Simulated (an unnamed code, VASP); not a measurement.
## HfS2: VASP beside the unnamed code

Wanted: the spread between two codes on one cell, functional and k mesh. The cell is taken from a series of runs on this material, whose earlier steps may have relaxed, scaled, displaced or heated it; both programs get it as it stands.

Program: the unnamed code. Level of theory: plane waves, with VASP 6.6.1 beside it; PBE with D3(BJ). Results are calculated unless marked as measured.

## Step 1: The starting structure

The structure is trigonal, space group P-3m1 (No. 164). Conventional cell: a = 3.580 Å, b = 3.580 Å, c = 5.619 Å, α = 90.00°, β = 90.00°, γ = 120.00°. Nearest to S lie 3 Hf at 2.53 Å. Nearest to Hf lie 6 S at 2.53 Å. Farther neighbours and most contacts between anions are not listed.

As a file:

```xyz
3
Lattice="3.5798 0.0000 0.0000 -1.7899 3.1002 0.0000 0.0000 0.0000 5.6186" Properties=species:S:1:pos:R:3 pbc="T T T"
S     1.7899    1.0334    4.1577
S     0.0000    2.0668    1.4609
Hf    0.0000    0.0000    0.0000
```

## Step 2: VASP: zone-centre phonons, PBE with D3(BJ), pair 1

Second derivatives magnify differences that forces hide, and they need a tight electronic threshold.

Lines of VASP's logs that name or quote its potential files are left out.

INCAR

```
SYSTEM = HfS2
PREC = Accurate
ENCUT = 500
EDIFF = 1E-08
NELM = 120
ISMEAR = 0
SIGMA = 0.01
LREAL = .FALSE.
ALGO = Normal
GGA = PE
IVDW = 12
NBANDS = 17
LASPH = .TRUE.
LORBIT = 11
LWAVE = .FALSE.
LCHARG = .FALSE.
ISIF = 2
IBRION = 6
NFREE = 2
POTIM = 0.015
NSW = 1
GGA_COMPAT = .FALSE.
EFERMI = MIDGAP
KPAR = 2
```

POSCAR

```
HfS2
1.0
    3.5798295716      0.0000000000      0.0000000000
   -1.7899147858      3.1002233503      0.0000000000
    0.0000000000      0.0000000000      5.6185984117
S Hf
2 1
Direct
    0.6666666667      0.3333333333      0.7399904938
    0.3333333333      0.6666666667      0.2600095062
    0.0000000000      0.0000000000      0.0000000000
```

KPOINTS

```
Automatic mesh
0
Gamma
9 9 6
0 0 0
```

PAW data sets: S and Hf_pv (PBE family, release 64).

The run is started by

```
mpirun -np 2 vasp_std
```

Numbers of over 12 decimals in the logs are rounded to 6 here.

What it wrote:

```text
[banner, memory and clock lines left out]
running    2 mpi-ranks, on    1 nodes
 distrk:  each k-point on    1 cores,    2 groups
 distr:  one band on    1 cores,    1 groups

 POSCAR found type information on POSCAR S Hf
 POSCAR found :  2 types and       3 ions
 LDA part: xc-table for (Slater+PW92), standard interpolation
 POSCAR, INCAR and KPOINTS ok, starting setup
 FFT: planning ... GRIDC
 FFT: planning ... GRID_SOFT
 FFT: planning ... GRID
 WAVECAR not read
 entering main loop
       N       E                     dE             d eps       ncg     rms          rms(c)
DAV:   1     0.893340983070E+02    0.89334E+02   -0.10810E+04  2108   0.112E+03
DAV:   2    -0.195396219032E+02   -0.10887E+03   -0.10631E+03  2767   0.240E+02
DAV:   3    -0.244606496518E+02   -0.49210E+01   -0.49066E+01  2823   0.449E+01
DAV:   4    -0.245139122206E+02   -0.53263E-01   -0.53242E-01  2968   0.545E+00
DAV:   5    -0.245149434659E+02   -0.10312E-02   -0.10311E-02  2956   0.698E-01    0.513E+01
DAV:   6    -0.229041358623E+02    0.16108E+01   -0.45315E+00  2415   0.104E+01    0.378E+01
DAV:   7    -0.228633401472E+02    0.40796E-01   -0.16247E+00  2827   0.746E+00    0.326E+00
DAV:   8    -0.228103927305E+02    0.52947E-01   -0.23225E-01  2522   0.286E+00    0.186E+00
DAV:   9    -0.228064723118E+02    0.39204E-02   -0.30288E-02  2765   0.101E+00    0.636E-01
DAV:  10    -0.228066342103E+02   -0.16190E-03   -0.29788E-03  2631   0.301E-01    0.340E-01
DAV:  11    -0.228066994680E+02   -0.65258E-04   -0.22041E-04  2754   0.965E-02    0.260E-01
DAV:  12    -0.228066808470E+02    0.18621E-04   -0.63766E-05  2533   0.437E-02    0.356E-02
DAV:  13    -0.228066820435E+02   -0.11965E-05   -0.61996E-06  2848   0.149E-02    0.276E-03
DAV:  14    -0.228066822056E+02   -0.16209E-06   -0.42041E-07  2700   0.385E-03    0.403E-03
DAV:  15    -0.228066822223E+02   -0.16630E-07   -0.52146E-08  2855   0.136E-03    0.168E-03
DAV:  16    -0.228066822459E+02   -0.23628E-07   -0.15763E-08  2246   0.728E-04    0.718E-04
DAV:  17    -0.228066822361E+02    0.97914E-08   -0.62031E-10  1348   0.154E-04
   1 F= -.23876743E+02 E0= -.23876743E+02  d E =0.000000E+00
[... from here on, the cycles between the ionic steps are left out ...]
   2 F= -.23876180E+02 E0= -.23876180E+02  d E =0.000000E+00
   3 F= -.23876180E+02 E0= -.23876180E+02  d E =0.000000E+00
   4 F= -.23876531E+02 E0= -.23876531E+02  d E =0.000000E+00
   5 F= -.23874487E+02 E0= -.23874487E+02  d E =0.000000E+00
   6 F= -.23876284E+02 E0= -.23876284E+02  d E =0.000000E+00
   7 F= -.23876284E+02 E0= -.23876284E+02  d E =0.000000E+00
   8 F= -.23874878E+02 E0= -.23874878E+02  d E =0.000000E+00
 Finite differences progress:
  Degree of freedom:   4/  4
  Displacement:        1/  2
  Total:               7/  8
 bond charge predicted
       N       E                     dE             d eps       ncg     rms          rms(c)
DAV:   1    -0.227919857847E+02    0.12831E-01   -0.26108E+00  2110   0.125E+01    0.998E-01
DAV:   2    -0.228049008237E+02   -0.12915E-01   -0.15045E-01  2575   0.268E+00    0.431E-01
DAV:   3    -0.228049133037E+02   -0.12480E-04   -0.21226E-03  2787   0.383E-01    0.243E-01
DAV:   4    -0.228048241022E+02    0.89201E-04   -0.31727E-04  2929   0.105E-01    0.131E-01
DAV:   5    -0.228048147947E+02    0.93075E-05   -0.92676E-05  2636   0.688E-02    0.668E-02
DAV:   6    -0.228048162211E+02   -0.14264E-05   -0.83295E-06  2807   0.202E-02    0.374E-02
DAV:   7    -0.228048171510E+02   -0.92991E-06   -0.91034E-06  2320   0.157E-02    0.192E-02
DAV:   8    -0.228048167273E+02    0.42372E-06   -0.15418E-06  2297   0.696E-03    0.742E-03
DAV:   9    -0.228048167469E+02   -0.19586E-07   -0.31046E-07  2745   0.295E-03    0.257E-03
DAV:  10    -0.228048167525E+02   -0.56048E-08   -0.83778E-09  1519   0.626E-04
   9 F= -.23874878E+02 E0= -.23874878E+02  d E =0.000000E+00
 Finite differences progress:
  Degree of freedom:   4/  4
  Displacement:        2/  2
  Total:               8/  8
```

Hardware: 2 MPI ranks of Intel Xeon Platinum 8375C at 2.90GHz (Ice Lake), shared host.

From OUTCAR (step 2):

```text
ion  position               nearest neighbor table
   1  0.667  0.333  0.740-   3 2.53   3 2.53   3 2.53
   2  0.333  0.667  0.260-   3 2.53   3 2.53   3 2.53
   3  0.000  0.000  0.000-   1 2.53   2 2.53   1 2.53   2 2.53   1 2.53   2 2.53

  LATTYP: Found a hexagonal cell.
 ALAT       =     3.5798295716
 C/A-ratio  =     1.5695156150

 Subroutine GETGRP returns: Found 12 space group operations
 (whereof 12 operations were pure point group operations)

The static configuration has the point symmetry D_3d.

 Found     62 irreducible k-points:

   k-points           NKPTS =     62   k-points in BZ     NKDIM =     62   number of bands    NBANDS=     17

   dimension x,y,z NGX =    28 NGY =   28 NGZ =   42
   dimension x,y,z NGXF=    56 NGYF=   56 NGZF=   84

   ENCUT  =  500.0 eV  36.75 Ry    6.06 a.u.   6.53  6.53 10.24*2*pi/ulx,y,z

   NELECT =      22.0000    total number of electrons

 k-points in reciprocal lattice and weights: Automatic mesh
   0.00000000  0.00000000  0.00000000       0.002
   0.11111111  0.00000000  0.00000000       0.012
   0.22222222 -0.00000000  0.00000000       0.012
   0.33333333  0.00000000  0.00000000       0.012
   0.44444444 -0.00000000  0.00000000       0.012
   0.11111111  0.11111111  0.00000000       0.012
   0.22222222  0.11111111  0.00000000       0.025
   0.33333333  0.11111111  0.00000000       0.025
   0.44444444  0.11111111  0.00000000       0.012
[...]
0.33333333  0.22222222  0.50000000       0.025
   0.33333333  0.33333333  0.50000000       0.004

 Edisp (eV)   -1.07006

 average (electrostatic) potential at core
       1 -86.5936       2 -86.5241       3 -38.4310

 E-fermi :   4.6276

 k-point     1 :       0.0000    0.0000    0.0000
  band No.  band energies     occupation
    ...
      7       1.2284      2.00000
      8       1.2284      2.00000
      9       3.9883      2.00000
     10       3.9883      2.00000
     11       4.2775      2.00000
     12       6.0209      0.00000
     13       6.0209      0.00000
     14       6.5264      0.00000
     15       9.2344      0.00000
     16       9.2344      0.00000
    ...

 k-point     2 :       0.1111    0.0000    0.0000
  band No.  band energies     occupation
    ...
      7       1.0763      2.00000
      8       1.3036      2.00000
      9       3.0828      2.00000
     10       3.6293      2.00000
     11       4.1790      2.00000
     12       5.9898      0.00000
     13       6.4287      0.00000
     14       6.7549      0.00000
     15       8.9897      0.00000
     16       9.2636      0.00000
    ...

 k-point     3 :       0.2222   -0.0000    0.0000
  band No.  band energies     occupation
    ...
      7       0.8161      2.00000
      8       1.4666      2.00000
      9       1.5726      2.00000
     10       3.0650      2.00000
     11       3.6514      2.00000
     12       5.6429      0.00000
     13       7.0915      0.00000
     14       7.2885      0.00000
     15       9.5015      0.00000
     16       9.5537      0.00000
    ...

 Edisp (eV)   -1.07006

  Total       0.38068     0.38068     0.40854    -0.00000     0.00000     0.00000
  in kB       9.78121     9.78121    10.49698    -0.00000     0.00000     0.00000
  external pressure =       10.02 kB  Pullay stress =        0.00 kB

  energy-cutoff  :      500.00
  volume of cell :       62.36
      direct lattice vectors                 reciprocal lattice vectors
     3.579829572  0.000000000  0.000000000     0.279342907  0.161278703  0.000000000
    -1.789914786  3.100223350  0.000000000     0.000000000  0.322557405  0.000000000
     0.000000000  0.000000000  5.618598412     0.000000000  0.000000000  0.177980330

 POSITION                                       TOTAL-FORCE (eV/Angst)
 -----------------------------------------------------------------------------------
      1.78991      1.03341      4.15771        -0.000000     -0.000000     -0.057393
     -0.00000      2.06682      1.46089        -0.000000      0.000000     -0.192492
      0.00000      0.00000     -0.01500         0.000000      0.000000      0.249884
 -----------------------------------------------------------------------------------
    total drift:                                0.000001     -0.000000      0.000133

  FREE ENERGIE OF THE ION-ELECTRON SYSTEM (eV)
  ---------------------------------------------------
  free  energy   TOTEN  =       -23.8748783444 eV

  energy  without entropy=      -23.8748783444  energy(sigma->0) =      -23.87487834

 Eigenvectors and eigenvalues of the dynamical matrix
 ----------------------------------------------------

   1 f  =   10.215236 THz    64.184223 2PiTHz  340.743606 cm-1    42.246804 meV
             X         Y         Z           dx          dy          dz
      1.789915  1.033408  4.157709     0.000000    0.000000    0.707107
     -0.000000  2.066816  1.460889     0.000000   -0.000000   -0.707107
      0.000000  0.000000  0.000000     0.000000   -0.000000    0.000000

   2 f  =    9.286835 THz    58.350906 2PiTHz  309.775474 cm-1    38.407247 meV
             X         Y         Z           dx          dy          dz
      1.789915  1.033408  4.157709     0.000000   -0.000000   -0.606445
     -0.000000  2.066816  1.460889     0.000000   -0.000000   -0.606445
      0.000000  0.000000  0.000000     0.000000    0.000000    0.514246

   3 f  =    7.810647 THz    49.075745 2PiTHz  260.535154 cm-1    32.302228 meV
             X         Y         Z           dx          dy          dz
      1.789915  1.033408  4.157709    -0.000002   -0.707107    0.000000
     -0.000000  2.066816  1.460889     0.000002    0.707107   -0.000000
      0.000000  0.000000  0.000000     0.000000   -0.000000    0.000000

   4 f  =    7.810647 THz    49.075745 2PiTHz  260.535154 cm-1    32.302228 meV
             X         Y         Z           dx          dy          dz
      1.789915  1.033408  4.157709    -0.707107    0.000002   -0.000000
     -0.000000  2.066816  1.460889     0.707107   -0.000002    0.000000
      0.000000  0.000000  0.000000    -0.000000   -0.000000   -0.000000

   5 f  =    4.624154 THz    29.054417 2PiTHz  154.245176 cm-1    19.123956 meV
             X         Y         Z           dx          dy          dz
      1.789915  1.033408  4.157709     0.000000   -0.606203   -0.000000
     -0.000000  2.066816  1.460889     0.000000   -0.606203   -0.000000
      0.000000  0.000000  0.000000     0.000000    0.514816   -0.000000

   6 f  =    4.624154 THz    29.054417 2PiTHz  154.245176 cm-1    19.123956 meV
             X         Y         Z           dx          dy          dz
      1.789915  1.033408  4.157709     0.606203    0.000000   -0.000000
     -0.000000  2.066816  1.460889     0.606203    0.000000    0.000000
      0.000000  0.000000  0.000000    -0.514816    0.000000   -0.000000

   7 f/i=    0.001261 THz     0.007921 2PiTHz    0.042052 cm-1     0.005214 meV
             X         Y         Z           dx          dy          dz
      1.789915  1.033408  4.157709     0.000000   -0.000000    0.363627
     -0.000000  2.066816  1.460889     0.000000   -0.000000    0.363627
      0.000000  0.000000  0.000000     0.000000   -0.000000    0.857643

   8 f/i=    0.003701 THz     0.023254 2PiTHz    0.123451 cm-1     0.015306 meV
             X         Y         Z           dx          dy          dz
      1.789915  1.033408  4.157709     0.353819   -0.085614   -0.000000
     -0.000000  2.066816  1.460889     0.353819   -0.085614   -0.000000
      0.000000  0.000000  0.000000     0.833254   -0.201624   -0.000000

   9 f/i=    0.003701 THz     0.023254 2PiTHz    0.123451 cm-1     0.015306 meV
             X         Y         Z           dx          dy          dz
      1.789915  1.033408  4.157709    -0.085614   -0.353819   -0.000000
     -0.000000  2.066816  1.460889    -0.085614   -0.353819   -0.000000
      0.000000  0.000000  0.000000    -0.201624   -0.833254   -0.000000

 ELASTIC MODULI CONTR FROM IONIC RELAXATION (kBar)
 Direction    XX          YY          ZZ          XY          YZ          ZX
 --------------------------------------------------------------------------------
 XX        -483.3368   -304.1075   -614.6494      0.0000    260.4442     -0.0000
 YY        -304.1075   -483.3368   -614.6494      0.0000   -260.4442     -0.0000
 ZZ        -614.6494   -614.6494   -959.5445      0.0000     -0.0000     -0.0000
 XY           0.0000      0.0000      0.0000    -89.6147      0.0000    260.4440
 YZ         260.4442   -260.4442     -0.0000      0.0000   -756.9203     -0.0000
 ZX          -0.0000     -0.0000     -0.0000    260.4440     -0.0000   -756.9192
 --------------------------------------------------------------------------------

 total charge
# of ion       s       p       d       tot
------------------------------------------
    1        1.345   2.432   0.000   3.777
    2        1.345   2.432   0.000   3.777
    3        0.314   6.545   1.472   8.331
--------------------------------------------------
tot          3.003  11.410   1.472  15.885

[... 3 further parts left out ...]
```

CONTCAR:

```
HfS2
   1.00000000000000
     3.5798295715999999    0.0000000000000000    0.0000000000000000
    -1.7899147858000000    3.1002233502999998    0.0000000000000000
     0.0000000000000000    0.0000000000000000    5.6185984116999999
  S               Hf
     2     1
Direct
     0.6666666667000030    0.3333333332999970    0.7399904938000006
     0.3333333332999970    0.6666666667000030    0.2600095061999994
     0.0000000000000000    0.0000000000000000   -0.0026697049514634
```

Levels, forces or a CONTCAR printed for this step are those of its last displaced cell, not of the structure at rest.

(Continued in part 2 of 2.)

[Lines on the potential files, build, host, timing and source positions are cut from VASP's logs without a mark.]

[Logs are printed without paths, hosts, clocks, repeated set-up lines and the standing remarks that a program may print on its own settings, such as how far it seeks lower states.]

[Hosts, paths, dates, database ids (printed as entryN), source tags and the programs' standing remarks are cut or masked in the printed files.]

[VASP runs that did not converge can be left out without a line of their own.]
